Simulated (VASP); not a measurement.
# Al15N15O (a cell with a defect) in VASP: notebook

Al15N15O (a cell with a defect) is run at these levels: LDA; tasks: single point.

Everything below comes from runs of VASP 6.6.1. Logs are shortened: lines on timing, memory, paths and dates and some standing lists are left out, and cuts for length are marked.

**1. The cell of the first run**

The cell holds a defect, 31 atoms: a = 6.260 Å, b = 6.260 Å, c = 10.035 Å, α = 90.00°, β = 90.00°, γ = 120.00°.

**2. Single point, LDA, collinear spin**

INCAR

```
ALGO = Normal
EDIFF = 1E-7
ENCUT = 520
ISIF = 2
ISMEAR = -1
ISPIN = 2
LASPH = True
LCHARG = False
LORBIT = 11
LREAL = Auto
LWAVE = False
MAGMOM = 0 0 0 0 0 0 0 0 0 0 0 0 0 0 0 0 0.01 0.01 0.19 0.25 0 0.01 0 0.25 0 0.01 0 0.01 0 0 0
NBANDS = 88
NELECT = 127.0
NELM = 150
NUPDOWN = 1.0
PREC = Accurate
SIGMA = 0.01
```

KPOINTS

```
Automatic mesh
0
Gamma
  1 1 1
  0.25 0.25 0.25
```

POSCAR

```
Al15N15O
1.0
    6.2595139128      0.0000000578      0.0000000000
   -3.1297570064      5.4208980350      0.0000000000
    0.0000000000      0.0000000000     10.0348065929
Al O N
15 1 15
Direct
    0.3329489044      0.1674328947      0.2522640483
    0.3287629858      0.1712145452      0.7486265158
    0.1646386221      0.3352905058      0.9978082653
    0.3360141811      0.6666932493      0.2544204824
    0.1691601722      0.8324239610      0.4994491612
    0.3300127074      0.6653614644      0.7467072544
    0.1664139120      0.8351848322      1.0012378065
    0.8330986460      0.1641516219      0.2543819947
    0.6673700406      0.3304449817      0.4994394814
    0.8347143191      0.1700032324      0.7467638751
    0.6647801999      0.3337025371      1.0012861452
    0.8333313203      0.6669881095      0.2503624953
    0.6679116415      0.8318309061      0.5033739751
    0.8324524514      0.6676022840      0.7496320982
    0.6652682571      0.8347849115      0.9990941696
    0.3435809465      0.1566612426      0.4340190909
    0.1680885356      0.3320920350      0.1908152007
    0.3314353459      0.1682107384      0.9413034946
    0.1651022040      0.3350721551      0.7041628206
    0.3536830411      0.7002324325      0.4373866097
    0.1680071529      0.8333513313      0.1908838099
    0.3313139494      0.6719635383      0.9406679992
    0.1672761432      0.8371670773      0.6887553361
    0.7987248822      0.1454107298      0.4371142566
    0.6673001041      0.3328005908      0.1908190491
    0.8279327046      0.1687319961      0.9407675449
    0.6631253365      0.3328582824      0.6887963275
    0.8338895937      0.6660061551      0.4399942314
    0.6692348870      0.8308488427      0.1873099690
    0.8318244939      0.6682199118      0.9398842040
    0.6673576731      0.8325804392      0.6936233211
```

Potentials or basis: VASP PAW LDA potentials, release 64 (Al, O, N).

Launch:

```
> cat potpaw_LDA.64/Al/POTCAR potpaw_LDA.64/O/POTCAR potpaw_LDA.64/N/POTCAR > POTCAR
> mpirun -np 1 vasp_std > vasp.out
```

OUTCAR:

```text
EDIFF = 1E-7
   ENCUT = 520
   ISIF = 2
   ISMEAR = -1
   ISPIN = 2
   LASPH = True
   LORBIT = 11
   LREAL = Auto
   NELECT = 127.0
   NELM = 150
   NUPDOWN = 1.0
   PREC = Accurate

 ion  position               nearest neighbor table
   1  0.333  0.167  0.252-  16 1.83  17 1.89  21 1.91  25 1.91   9 3.07   5 3.07  11 3.09   7 3.10
                             4 3.12   8 3.12  12 3.13  12 3.13   3 3.14   8 3.14   4 3.14
   2  0.329  0.171  0.749-  19 1.83  23 1.91  27 1.91  18 1.93   3 3.07  10 3.09   6 3.09   9 3.10
                             5 3.10   7 3.12  11 3.12  14 3.13  14 3.13   6 3.17  10 3.17
   3  0.165  0.335  0.998-  18 1.90  26 1.91  22 1.91  17 1.94   2 3.07  10 3.09   6 3.09   7 3.12
                            11 3.12  15 3.13  15 3.13  11 3.14   7 3.14   1 3.14   4 3.14   8 3.14
   4  0.336  0.667  0.254-  20 1.85  17 1.92  21 1.92  29 1.93   5 3.05  13 3.08  12 3.11   8 3.11
                             1 3.12  15 3.12   7 3.13   3 3.14   1 3.14   8 3.15  12 3.15
   5  0.169  0.832  0.499-  20 1.83  16 1.88  23 1.90  28 1.91   4 3.05   6 3.05   1 3.07  12 3.09
                             2 3.10  14 3.10   9 3.12  13 3.12  13 3.14   9 3.14
   6  0.330  0.665  0.747-  19 1.84  23 1.90  31 1.90  22 1.95   5 3.05  13 3.05   2 3.09   3 3.09
                            10 3.10  15 3.12  14 3.12   7 3.13  14 3.14  10 3.16   2 3.17
   7  0.166  0.835  0.001-  22 1.88  18 1.90  21 1.90  30 1.92  12 3.08   1 3.10  14 3.11  11 3.12
                             2 3.12   3 3.12  15 3.12   6 3.13   4 3.13  15 3.14   3 3.14  11 3.14
   8  0.833  0.164  0.254-  24 1.84  25 1.92  17 1.92  29 1.93   9 3.05  13 3.08   4 3.11  12 3.11
                             1 3.12  15 3.12  11 3.13   3 3.14   1 3.14   4 3.15  12 3.15
   9  0.667  0.330  0.499-  24 1.83  16 1.88  27 1.90  28 1.91   8 3.05  10 3.05   1 3.07  12 3.09
[... 15 lines left out ...]
  18  0.331  0.168  0.941-   3 1.90   7 1.90  11 1.90   2 1.93
  19  0.165  0.335  0.704-   2 1.83   6 1.84  10 1.84
  20  0.354  0.700  0.437-   5 1.83  13 1.83   4 1.85
  21  0.168  0.833  0.191-   7 1.90  12 1.91   1 1.91   4 1.92
  22  0.331  0.672  0.941-   7 1.88  15 1.90   3 1.91   6 1.95
  23  0.167  0.837  0.689-   5 1.90   6 1.90   2 1.91  14 1.92
  24  0.799  0.145  0.437-  13 1.83   9 1.83   8 1.84
  25  0.667  0.333  0.191-  11 1.90  12 1.91   1 1.91   8 1.92
  26  0.828  0.169  0.941-  11 1.88  15 1.90   3 1.91  10 1.95
  27  0.663  0.333  0.689-   9 1.90  10 1.90   2 1.91  14 1.91
  28  0.834  0.666  0.440-  12 1.90  13 1.91   5 1.91   9 1.91
  29  0.669  0.831  0.187-  12 1.89  15 1.89   4 1.93   8 1.93
  30  0.832  0.668  0.940-  15 1.90  14 1.91  11 1.92   7 1.92
  31  0.667  0.833  0.694-  14 1.88   6 1.90  10 1.91  13 1.91

  LATTYP: Found a hexagonal cell.
 ALAT       =     6.2595139128
 C/A-ratio  =     1.6031287306

  Lattice vectors:

 A1 = (   6.2595139128,   0.0000000578,   0.0000000000)
 A2 = (  -3.1297570064,   5.4208980350,   0.0000000000)
 A3 = (   0.0000000000,   0.0000000000,  10.0348065929)

Analysis of symmetry for initial positions (statically):
=====================================================================
 Subroutine PRICEL returns:
 Original cell was already a primitive cell.

 Routine SETGRP: Setting up the symmetry group for a
 hexagonal supercell.

 Subroutine GETGRP returns: Found  1 space group operations
 (whereof  1 operations were pure point group operations)
 out of a pool of 24 trial point group operations.

The static configuration has the point symmetry C_1 .

Analysis of symmetry for dynamics (positions and initial velocities):
=====================================================================
 Subroutine PRICEL returns:
 Original cell was already a primitive cell.

 Routine SETGRP: Setting up the symmetry group for a
 hexagonal supercell.

 Subroutine GETGRP returns: Found  1 space group operations
 (whereof  1 operations were pure point group operations)
 out of a pool of 24 trial point group operations.

The dynamic configuration has the point symmetry C_1 .

Analysis of structural, dynamic, and magnetic symmetry:
=====================================================================
 Subroutine PRICEL returns:
 Original cell was already a primitive cell.

 Routine SETGRP: Setting up the symmetry group for a
 hexagonal supercell.

 Subroutine GETGRP returns: Found  1 space group operations
 (whereof  1 operations were pure point group operations)
 out of a pool of 24 trial point group operations.

The overall configuration has the point symmetry C_1 .

[... 127 lines left out ...]
 SYSTEM =  unknown system
   PREC   = accura    normal or accurate (medium, high low for compatibility)
   ISTART =      0    job   : 0-new  1-cont  2-samecut
   ICHARG =      2    charge: 1-file 2-atom 10-const
   ISPIN  =      2    spin polarized calculation?
   LNONCOLLINEAR =      F non collinear calculations
   LSORBIT =      F    spin-orbit coupling
   LASPH  =      T    aspherical Exc in radial PAW
   ENCUT  =  520.0 eV  38.22 Ry    6.18 a.u.  11.64 11.64 18.66*2*pi/ulx,y,z
   NELM   =    150;   NELMIN=  2; NELMDL= -5     # of ELM steps
   EDIFF  = 0.1E-06   stopping-criterion for ELM
   LREAL  =      T    real-space projection
   EDIFFG = 0.1E-05   stopping-criterion for IOM
   NSW    =      0    number of steps for IOM
   IBRION =     -1    ionic relax: 0-MD 1-quasi-New 2-CG
   NFREE  =      0    steps in history (QN), initial steepest desc. (CG)
   ISIF   =      2    stress and relaxation
   ISYM   =      2    0-nonsym 1-usesym 2-fastsym
   POTIM  = 0.5000    time-step for ionic-motion
   TEBEG  =    0.0;   TEEND  =   0.0 temperature during run
   PSTRESS=    0.0 pullay stress
   NELECT =     127.0000    total number of electrons
   NUPDOWN=       1.0000    fix difference up-down
   EMIN   =  10.00;   EMAX   =-10.00  energy-range for DOS
   EFERMI =   0.00;   METHOD = LEGACY
   ISMEAR =    -1;   SIGMA  =   0.01  broadening in eV -4-tet -1-fermi 0-gaus
   EFERMI_NEDOS =   21; number of points for ismear=-14 and -15
   IALGO  =     38    algorithm
   IMIX   =      4    mixing-type and parameters
     AMIX     =   0.40;   BMIX     =  1.00
     AMIX_MAG =   1.60;   BMIX_MAG =  1.00
  volume/ion in A,a.u.               =      10.98        74.12
  Fermi-wavevector in a.u.,A,eV,Ry     =   1.178426  2.226903 18.894257  1.388689
  Thomas-Fermi vector in A             =   2.314755
   LORBIT       =     11    0 simple, 1 ext, 2 COOP (PROOUT), +10 PAW based schemes
   GGA     = CA    functional components
   LHFCALC =     F    Hartree Fock is set to
   AEXX    =    0.0000 exact exchange contribution
   IVDW    =     0    specifies the selected vdW correction
   LEPSILON=     F    determine dielectric tensor
   LRPA    =     F    only Hartree local field effects (RPA)
 spin polarized calculation
  energy-cutoff  :      520.00
  volume of cell :      340.50
 maximum number of plane-waves:      9148
 NGX is ok and might be reduce to    48
   NGX = 23   NGY = 23   NGZ = 37

 number of electron     126.9999999 magnetization       0.9999951

 Free energy of the ion-electron system (eV)
  ---------------------------------------------------
  ext. energy  EPLUGINS =         0.00000000
  ---------------------------------------------------
  free energy    TOTEN  =      -246.85676627 eV

  energy without entropy =     -246.85676627  energy(sigma->0) =     -246.85676627

 E-fermi :   6.0367     XC(G=0): -11.0051

 val. band max:        5.8269292233   @ k =  -0.2500   0.5000   0.2500
 cond. band min:       6.2454478496   @ k =  -0.2500  -0.2500   0.2500
 fundamental gap:      0.4185186263
 Fermi energy:         6.1078542418

 spin component 1

 k-point     1 :       0.2500    0.2500    0.2500
  band No.  band energies     occupation
      1     -12.3998      1.00000
      2      -9.2254      1.00000
      3      -8.7846      1.00000
      4      -8.6083      1.00000
      5      -8.5109      1.00000
      6      -8.2550      1.00000
[... 457 lines left out ...]
     74      11.9575      0.00000
     75      12.0853      0.00000
 Fermi energy:         6.0366602928

 spin component 2

 k-point     1 :       0.2500    0.2500    0.2500
  band No.  band energies     occupation
      1     -12.3945      1.00000
      2      -9.2110      1.00000
      3      -8.7622      1.00000
      4      -8.5942      1.00000
      5      -8.4890      1.00000
      6      -8.2431      1.00000
[... 457 lines left out ...]
     74      11.9837      0.00000
     75      12.1255      0.00000
 [bands above 75 left out]

------------------------ aborting loop because EDIFF is reached ----------------------------------------

  FORCE on cell =-STRESS in cart. coord.  units (eV):
  Direction    XX          YY          ZZ          XY          YZ          ZX
  --------------------------------------------------------------------------------------
  -------------------------------------------------------------------------------------
  Total       -7.2746397    -10.2351712     -1.0936097     -2.6725213      0.4065838     -0.6431915
  in kB      -34.2295521    -48.1598178     -5.1457905    -12.5750842      1.9131096     -3.0264258
  external PRESSURE =     -29.1783868 kB  Pullay stress =       0.0000000 kB

 VOLUME and BASIS-vectors are now :
 -----------------------------------------------------------------------------
  energy-cutoff  :      520.00
  volume of cell :      340.50
      direct lattice vectors                 reciprocal lattice vectors
     6.259513913  0.000000058  0.000000000     0.159756813  0.092235641  0.000000000
    -3.129757006  5.420898035  0.000000000    -0.000000002  0.184471279  0.000000000
     0.000000000  0.000000000 10.034806593     0.000000000  0.000000000  0.099653141

 POSITION                                       TOTAL-FORCE (eV/Angst)
 -----------------------------------------------------------------------------------
      1.56007      0.90764      2.53142         0.092304     -0.051861      0.040982
      1.52204      0.92814      7.51232         0.023751     -0.002230      0.016440
     -0.01882      1.81758     10.01281        -0.110115      0.066101     -0.069187
      0.01670      3.61408      2.55306         0.083276     -0.043086     -0.072514
     -1.54642      4.51249      5.01188        -0.140473      0.184192      0.050191
     -0.01670      3.60686      7.49306         0.107371     -0.194109      0.029672
[... 23 lines left out ...]
      3.11545      3.62235      9.43156         0.174898     -0.101076      0.007181
      1.57156      4.51333      6.96038        -0.165309      0.105097     -0.148971
 -----------------------------------------------------------------------------------
    total drift:                               -0.001875      0.003239      0.011512

  FREE ENERGIE OF THE ION-ELECTRON SYSTEM (eV)
  ---------------------------------------------------
  free  energy   TOTEN  =      -246.8567662683 eV

  energy  without entropy=     -246.8567662682  energy(sigma->0) =     -246.85676627

 total charge

# of ion       s       p       d       tot
------------------------------------------
    1        0.378   0.435   0.000   0.812
    2        0.385   0.452   0.000   0.837
    3        0.380   0.435   0.000   0.815
    4        0.382   0.445   0.000   0.827
    5        0.378   0.439   0.000   0.817
    6        0.384   0.447   0.000   0.831
[... 23 lines left out ...]
   30        1.217   2.582   0.000   3.800
   31        1.217   2.596   0.000   3.813
--------------------------------------------------
tot         25.599  48.786   0.000  74.385

 magnetization (x)

# of ion       s       p       d       tot
------------------------------------------
    1       -0.000   0.000   0.000   0.000
    2       -0.000  -0.000   0.000  -0.001
    3        0.000   0.000   0.000   0.001
    4       -0.001  -0.000   0.000  -0.001
    5       -0.001  -0.000   0.000  -0.001
    6       -0.001  -0.001   0.000  -0.001
[... 23 lines left out ...]
   30       -0.000   0.000   0.000   0.000
   31       -0.000  -0.002   0.000  -0.002
--------------------------------------------------
tot          0.012   0.642   0.000   0.654
```

It took 5.8 min on 1 thread of Intel Xeon 6975P-C (Granite Rapids), shared host; peak memory 0.5 GiB.

What came out:

| Quantity | Value |
| --- | --- |
| Free energy | -246.8568 eV |
| Largest force | 0.474 eV/Å |
| Net moment | 1.00 μB per cell |
| Site moments | Al +0.00, -0.00 (each value once); O +0.00; N +0.01, +0.13, +0.25, +0.00, -0.00, +0.24 (each value once) μB |
| Valence electrons inside the program's atomic spheres | Al 0.81, 0.84, 0.83, 0.82, 0.86 (each value once); O 5.09; N 3.79, 3.80, 3.76, 3.75, 3.81 (each value once) |

Forces in eV/Å, atoms in the order of the input:
```
Al   0.092 -0.052  0.041
Al   0.024 -0.002  0.016
Al  -0.110  0.066 -0.069
Al   0.083 -0.043 -0.073
Al  -0.140  0.184  0.050
Al   0.107 -0.194  0.030
Al  -0.090  0.081 -0.018
Al   0.110 -0.057 -0.092
Al  -0.224  0.055  0.057
Al   0.226  0.005  0.029
Al  -0.122  0.033 -0.036
Al   0.103 -0.041  0.020
Al   0.079 -0.067  0.180
Al   0.133 -0.075  0.007
Al  -0.137  0.075 -0.008
O    0.394 -0.246 -0.092
N   -0.187  0.097  0.012
N    0.214 -0.100  0.063
N   -0.189  0.097  0.248
N    0.000  0.039 -0.188
N   -0.164  0.065  0.027
N    0.185 -0.081  0.023
N   -0.153  0.057  0.031
N   -0.027  0.017 -0.167
N   -0.160  0.072  0.034
N    0.169 -0.122  0.012
N   -0.143  0.091  0.026
N    0.074 -0.051 -0.056
N   -0.154  0.092  0.036
N    0.175 -0.101  0.007
N   -0.165  0.105 -0.149
```

Caveat: the k points lie up to 1.16 Å⁻¹ apart; the cell carries a net charge on a neutralising background, which shifts energy and pressure; the cell is charged against a uniform background, so pressure and absolute levels hang on convention; the total moment is fixed, so each spin has its own Fermi level.

[end of part 1 of 2]
